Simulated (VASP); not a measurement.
# SrCd2Sb2 (P-3m1) in VASP: relaxation of shape and atoms at fixed volume with PBEsol

Aim: the relaxation of shape and atoms at fixed volume of SrCd2Sb2 with PBEsol.

Program: VASP 6.6.1. These are calculated values, not measurements. Logs are shortened: lines on timing, memory, paths and dates and some standing lists are left out, and cuts for length are marked.

**1. The cell of the first run**

Symmetry: P-3m1, No. 164, trigonal system. Conventional cell: a = 4.788 Å, b = 4.788 Å, c = 7.905 Å, α = 90.00°, β = 90.00°, γ = 120.00°. Sr (site symmetry -3m) has 6 Sb at 3.41 Å and 6 Cd at 4.01 Å within 4.5 Å. Within 3.8 Å of Cd (site symmetry 3m) lie 4 Sb at 2.91 to 3.01 Å and 3 Cd at 3.46 Å. Sb (site symmetry 3m) has 4 Cd at 2.91 to 3.01 Å and 3 Sr at 3.41 Å within 3.8 Å.

**2. Relaxation of shape and atoms at fixed volume, PBEsol (31.38 Å³/atom)**

File INCAR:

```
SYSTEM = SrCd2Sb2
  PREC = Accurate
  ENCUT = 600
  EDIFF = 1E-6
  ISMEAR = 0
  SIGMA = 0.1
  LREAL = .False.
  LASPH = .True.
  NELM = 60
  ALGO = Fast
  ISIF = 4
  LWAVE = .False.
  LCHARG = .False.
  GGA = PS
  IBRION = 2
  NSW = 50
  EDIFFG = -0.01
```

File KPOINTS:

```
regular mesh
0
Gamma
  12 12 6
  0 0 0
```

File POSCAR:

```
SrCd2Sb2
1.0
    4.7875312776      0.0000000000      0.0000000000
   -2.3937656388      4.1461237078      0.0000000000
    0.0000000000      0.0000000000      7.9048903828
Sr Cd Sb
1 2 2
Direct
    0.0000000000      0.0000000000      0.0000000000
    0.3333333333      0.6666666667      0.6317283087
    0.6666666667      0.3333333333      0.3682716913
    0.3333333333      0.6666666667      0.2515548329
    0.6666666667      0.3333333333      0.7484451671
```

Potentials or basis: VASP PAW PBE potentials, release 64 (Sr_sv, Cd, Sb).

Started as:

```sh
$ cat potpaw_PBE.64/Sr_sv/POTCAR potpaw_PBE.64/Cd/POTCAR potpaw_PBE.64/Sb/POTCAR > POTCAR
$ mpirun -np 1 vasp_std > vasp.out
```

OUTCAR:

```text
SYSTEM = SrCd2Sb2
   PREC = Accurate
   ENCUT = 600
   EDIFF = 1E-6
   ISMEAR = 0
   LREAL = .False.
   LASPH = .True.
   NELM = 60
   ISIF = 4
   GGA = PS
   IBRION = 2
   NSW = 50
   EDIFFG = -0.01

 ion  position               nearest neighbor table
   1  0.000  0.000  0.000-   4 3.41   5 3.41   4 3.41   5 3.41   5 3.41   4 3.41   2 4.01   3 4.01
                             2 4.01   3 4.01   2 4.01   3 4.01
   2  0.333  0.667  0.632-   5 2.91   5 2.91   5 2.91   4 3.01   3 3.46   3 3.46   3 3.46   1 4.01
                             1 4.01   1 4.01
   3  0.667  0.333  0.368-   4 2.91   4 2.91   4 2.91   5 3.01   2 3.46   2 3.46   2 3.46   1 4.01
                             1 4.01   1 4.01
   4  0.333  0.667  0.252-   3 2.91   3 2.91   3 2.91   2 3.01   1 3.41   1 3.41   1 3.41
   5  0.667  0.333  0.748-   2 2.91   2 2.91   2 2.91   3 3.01   1 3.41   1 3.41   1 3.41

  LATTYP: Found a hexagonal cell.
 ALAT       =     4.7875312776
 C/A-ratio  =     1.6511412510

  Lattice vectors:

 A1 = (   4.7875312776,   0.0000000000,   0.0000000000)
 A2 = (  -2.3937656388,   4.1461237078,   0.0000000000)
 A3 = (   0.0000000000,   0.0000000000,   7.9048903828)

Analysis of symmetry for initial positions (statically):
=====================================================================
 Subroutine PRICEL returns:
 Original cell was already a primitive cell.

 Routine SETGRP: Setting up the symmetry group for a
 hexagonal supercell.

 Subroutine GETGRP returns: Found 12 space group operations
 (whereof 12 operations were pure point group operations)
 out of a pool of 24 trial point group operations.

The static configuration has the point symmetry D_3d.

Analysis of symmetry for dynamics (positions and initial velocities):
=====================================================================
 Subroutine PRICEL returns:
 Original cell was already a primitive cell.

 Routine SETGRP: Setting up the symmetry group for a
 hexagonal supercell.

 Subroutine GETGRP returns: Found 12 space group operations
 (whereof 12 operations were pure point group operations)
 out of a pool of 24 trial point group operations.

The dynamic configuration has the point symmetry D_3d.

 Subroutine INISYM returns: Found 12 space group operations
 (whereof 12 operations are pure point group operations),
 and found     1 'primitive' translations

----------------------------------------------------------------------------------------

                                     Primitive cell

  volume of cell :     156.9097

  direct lattice vectors                    reciprocal lattice vectors
     4.787531278  0.000000000  0.000000000     0.208875920  0.120594569  0.000000000
    -2.393765639  4.146123708  0.000000000     0.000000000  0.241189137  0.000000000
     0.000000000  0.000000000  7.904890383     0.000000000  0.000000000  0.126503968

  length of vectors
     4.787531278  4.787531278  7.904890383     0.241189137  0.241189137  0.126503968

  position of ions in fractional coordinates (direct lattice)
     0.000000000  0.000000000  0.000000000
     0.333333333  0.666666667  0.631728309
     0.666666667  0.333333333  0.368271691
     0.333333333  0.666666667  0.251554833
     0.666666667  0.333333333  0.748445167

  ion indices of the primitive-cell ions
   primitive index   ion index
                 1           1
                 2           2
                 3           3
                 4           4
                 5           5

----------------------------------------------------------------------------------------

 KPOINTS: regular mesh

Automatic generation of k-mesh.
 Grid dimensions read from file:
 generate k-points for:   12   12    6

 Generating k-lattice:

  Cartesian coordinates                     Fractional coordinates (reciprocal lattice)
     0.017406327  0.010049547  0.000000000     0.083333333  0.000000000  0.000000000
     0.000000000  0.020099095  0.000000000     0.000000000  0.083333333  0.000000000
     0.000000000  0.000000000  0.021083995     0.000000000  0.000000000  0.166666667

  Length of vectors
     0.020099095  0.020099095  0.021083995

  Shift w.r.t. Gamma in fractional coordinates (k-lattice)
     0.000000000  0.000000000  0.000000000

 Subroutine IBZKPT returns following result:
 ===========================================

 Found    100 irreducible k-points:

 Following reciprocal coordinates:
            Coordinates               Weight
  0.000000  0.000000  0.000000      1.000000
  0.083333  0.000000  0.000000      6.000000
  0.166667  0.000000  0.000000      6.000000
  0.250000 -0.000000  0.000000      6.000000
  0.333333 -0.000000  0.000000      6.000000
  0.416667  0.000000  0.000000      6.000000
[... 16 lines left out ...]
  0.166667  0.000000  0.166667      6.000000
  0.000000  0.166667  0.166667      6.000000
 [... further k-points ...]
   k-points           NKPTS =    100   k-points in BZ     NKDIM =    100   number of bands    NBANDS=     26
   number of dos      NEDOS =    301   number of ions     NIONS =      5
   total plane-waves  NPLWV = 102400
   dimension x,y,z NGX =    40 NGY =   40 NGZ =   64
   dimension x,y,z NGXF=    80 NGYF=   80 NGZF=  128
   ions per type =               1   2   2
   NGX,Y,Z   is equivalent  to a cutoff of  13.89, 13.89, 13.46 a.u.
   NGXF,Y,Z  is equivalent  to a cutoff of  27.78, 27.78, 26.92 a.u.
 SYSTEM =  SrCd2Sb2
   PREC   = accura    normal or accurate (medium, high low for compatibility)
   ISTART =      0    job   : 0-new  1-cont  2-samecut
   ICHARG =      2    charge: 1-file 2-atom 10-const
   ISPIN  =      1    spin polarized calculation?
   LNONCOLLINEAR =      F non collinear calculations
   LSORBIT =      F    spin-orbit coupling
   LASPH  =      T    aspherical Exc in radial PAW
   ENCUT  =  600.0 eV  44.10 Ry    6.64 a.u.   9.56  9.56 15.79*2*pi/ulx,y,z
   NELM   =     60;   NELMIN=  2; NELMDL= -5     # of ELM steps
   EDIFF  = 0.1E-05   stopping-criterion for ELM
   LREAL  =      F    real-space projection
   EDIFFG = -.1E-01   stopping-criterion for IOM
   NSW    =     50    number of steps for IOM
   IBRION =      2    ionic relax: 0-MD 1-quasi-New 2-CG
   NFREE  =      1    steps in history (QN), initial steepest desc. (CG)
   ISIF   =      4    stress and relaxation
   ISYM   =      2    0-nonsym 1-usesym 2-fastsym
   POTIM  = 0.5000    time-step for ionic-motion
   TEBEG  =    0.0;   TEEND  =   0.0 temperature during run
   PSTRESS=    0.0 pullay stress
   NELECT =      44.0000    total number of electrons
   NUPDOWN=      -1.0000    fix difference up-down
   EMIN   =  10.00;   EMAX   =-10.00  energy-range for DOS
   EFERMI =   0.00;   METHOD = LEGACY
   ISMEAR =     0;   SIGMA  =   0.10  broadening in eV -4-tet -1-fermi 0-gaus
   EFERMI_NEDOS =   21; number of points for ismear=-14 and -15
   IALGO  =     68    algorithm
   IMIX   =      4    mixing-type and parameters
     AMIX     =   0.40;   BMIX     =  1.00
     AMIX_MAG =   1.60;   BMIX_MAG =  1.00
  volume/ion in A,a.u.               =      31.38       211.78
  Fermi-wavevector in a.u.,A,eV,Ry     =   1.071542  2.024921 15.622236  1.148202
  Thomas-Fermi vector in A             =   2.207285
   LORBIT       =      0    0 simple, 1 ext, 2 COOP (PROOUT), +10 PAW based schemes
   GGA     = PS    functional components
   LHFCALC =     F    Hartree Fock is set to
   AEXX    =    0.0000 exact exchange contribution
   IVDW    =     0    specifies the selected vdW correction
   LEPSILON=     F    determine dielectric tensor
   LRPA    =     F    only Hartree local field effects (RPA)
 conjugate gradient relaxation of ions
 non-spin polarized calculation
 RMM-DIIS sequential band-by-band and
 Gauss-broadening in eV      SIGMA  =   0.10
  energy-cutoff  :      600.00
  volume of cell :      156.91
 maximum number of plane-waves:      5282
 NGX is ok and might be reduce to    40
   NGX = 19   NGY = 19   NGZ = 31

--------------------------------------- Ionic step        1  -------------------------------------------

 number of electron      44.0000006 magnetization

 Free energy of the ion-electron system (eV)
  ---------------------------------------------------
  ext. energy  EPLUGINS =         0.00000000
  ---------------------------------------------------
  free energy    TOTEN  =       -15.82067215 eV

  energy without entropy =      -15.81962695  energy(sigma->0) =      -15.82014955

------------------------ aborting loop because EDIFF is reached ----------------------------------------

  FORCE on cell =-STRESS in cart. coord.  units (eV):
  Direction    XX          YY          ZZ          XY          YZ          ZX
  --------------------------------------------------------------------------------------
  -------------------------------------------------------------------------------------
  Total       -2.1250777     -2.1250777     -2.0270604      0.0000000      0.0000000      0.0000000
  in kB      -21.6987969    -21.6987969    -20.6979598      0.0000000      0.0000000      0.0000000
  external PRESSURE =     -21.3651845 kB  Pullay stress =       0.0000000 kB
[... 63 lines left out ...]
  energy  without entropy=      -15.8201498712  energy(sigma->0) =      -15.82067271

--------------------------------------- Ionic step        3  -------------------------------------------

 number of electron      44.0000007 magnetization

 Free energy of the ion-electron system (eV)
  ---------------------------------------------------
  ext. energy  EPLUGINS =         0.00000000
  ---------------------------------------------------
  free energy    TOTEN  =       -15.82199802 eV

  energy without entropy =      -15.82095019  energy(sigma->0) =      -15.82147410

 E-fermi :   3.5266     XC(G=0):  -9.2775

 val. band max:        3.4838932507   @ k =   0.0000   0.0000   0.5000
 cond. band min:       3.5759596018   @ k =   0.0000   0.0000   0.0000
 fundamental gap:      0.0920663510
 Fermi energy:         3.5266469488

 k-point     1 :       0.0000    0.0000    0.0000
  band No.  band energies     occupation
      1     -32.3104      2.00000
      2     -14.3787      2.00000
      3     -14.3094      2.00000
      4     -14.3094      2.00000
      5      -6.5681      2.00000
      6      -6.2487      2.00000
[... 685 lines left out ...]
     25       5.4917      0.00000
     26       6.2330      0.00000

 [... further k-points ...]

------------------------ aborting loop because EDIFF is reached ----------------------------------------

  FORCE on cell =-STRESS in cart. coord.  units (eV):
  Direction    XX          YY          ZZ          XY          YZ          ZX
  --------------------------------------------------------------------------------------
  -------------------------------------------------------------------------------------
  Total       -2.0132471     -2.0132471     -1.9863210      0.0000000      0.0000000      0.0000000
  in kB      -20.5569145    -20.5569145    -20.2819772      0.0000000      0.0000000      0.0000000
  external PRESSURE =     -20.4652687 kB  Pullay stress =       0.0000000 kB
[... 20 lines left out ...]
  FREE ENERGIE OF THE ION-ELECTRON SYSTEM (eV)
  ---------------------------------------------------
  free  energy   TOTEN  =       -15.8219980159 eV

  energy  without entropy=      -15.8209501936  energy(sigma->0) =      -15.82147410

 reached required accuracy - stopping structural energy minimisation
```

It took 25 min on 1 thread of Oxide Virtual Turin-like, shared host; peak memory 0.69 GiB.

What came out:

```
Free energy                  : -15.8220 eV
Energy gained by relaxing    : 0.3 meV/atom
Ionic steps                  : 3
Pressure after relaxing      : -2.0 GPa
Largest force after relaxing : 0.007 eV/Å
Band gap on the k mesh       : zero (bands 22 and 23 overlap by 0.13 eV)
```

Forces in eV/Å, atoms in the order of the input:
```
Sr   0.000  0.000  0.000
Cd   0.000  0.000  0.007
Cd   0.000  0.000 -0.007
Sb   0.000  0.000  0.007
Sb   0.000  0.000 -0.007
```

Step by step:
```
step  energy change (eV)  largest force (eV/Å)  pressure (GPa)  volume (Å³)
   1              0.0000                0.0733           -2.14       156.91
   2             -0.0005                0.0568           -2.12       156.91
   3             -0.0013                0.0071           -2.05       156.91
```

Final structure:
```yaml
crystal:
  lattice:
    - [4.78150, 0.00000, 0.00000]
    - [-2.39075, 4.14090, 0.00000]
    - [0.00000, 0.00000, 7.92484]
  atoms:
    - { symbol: Sr, position: [0.00000, 0.00000, 0.00000] }
    - { symbol: Cd, position: [0.33333, 0.66667, 0.63188] }
    - { symbol: Cd, position: [0.66667, 0.33333, 0.36812] }
    - { symbol: Sb, position: [0.33333, 0.66667, 0.25334] }
    - { symbol: Sb, position: [0.66667, 0.33333, 0.74666] }
```

Caveat: semilocal functionals underestimate gaps, and a narrow one can read as zero; the PAW data sets were made with another functional, which shifts forces and pressure a little; spin-orbit coupling is left out, which moves the levels of the heavy elements.

The gap in the log of VASP goes by the Fermi energy; the results here count the filled bands.